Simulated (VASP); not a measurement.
ScZn:

```
Sc Zn
1.0
     3.35000    0.00000    0.00000
     0.00000    3.35000    0.00000
     0.00000    0.00000    3.35000
Sc Zn
1 1
Direct
  0.00000 0.00000 0.00000
  0.50000 0.50000 0.50000
```

| Quantity | Value |
| --- | --- |
| Program | VASP 6.6.1 |
| Task | relaxation of cell and atoms |
| Functional | r2SCAN |
| Dispersion | D4 |
| Potentials or basis | VASP PAW PBE potentials, release 64 (Sc_sv, Zn) |
| Cutoff | 600 eV |
| k mesh | 9 × 9 × 9 |
| Occupations | fermi-dirac, width 0.1 eV |
| Spin | no spin polarisation |

At the start: pressure -1.8 GPa; volume 18.80 Å³/atom.

**Question.** Where does the relaxation end?

**Answer.** Over 3 steps the energy falls by 2.6 meV/atom and the volume is 18.36 Å³/atom (-2.3 %); space group Pm-3m (No. 221, to 0.1 Å) before and after.

Step by step:
```
step  energy change (eV)  largest force (eV/Å)  pressure (GPa)  volume (Å³)
   1              0.0000                0.0000           -1.85        37.60
   2             -0.0046                0.0000            0.78        36.43
   3             -0.0053                0.0000            0.07        36.72
```

Final structure:
```cif
data_structure
_symmetry_space_group_name_H-M 'P 1'
_symmetry_Int_Tables_number 1
_cell_length_a 3.3239
_cell_length_b 3.3239
_cell_length_c 3.3239
_cell_angle_alpha 90.000
_cell_angle_beta 90.000
_cell_angle_gamma 90.000
_cell_volume 36.72
loop_
_atom_site_label
_atom_site_type_symbol
_atom_site_fract_x
_atom_site_fract_y
_atom_site_fract_z
_atom_site_occupancy
Sc1 Sc 0.00000 0.00000 0.00000 1
Zn1 Zn 0.50000 0.50000 0.50000 1
```

Caveat: the PAW data sets were made with another functional, which shifts forces and pressure a little.

Timing: the r2SCAN+D4 cell relaxation behind this (2 atoms in its input) needed 3.3 min of wall time on one MPI rank of AMD EPYC 7R13. The command was `mpirun -np 1 vasp_std > vasp.out`. The host was shared, so the time is rough.
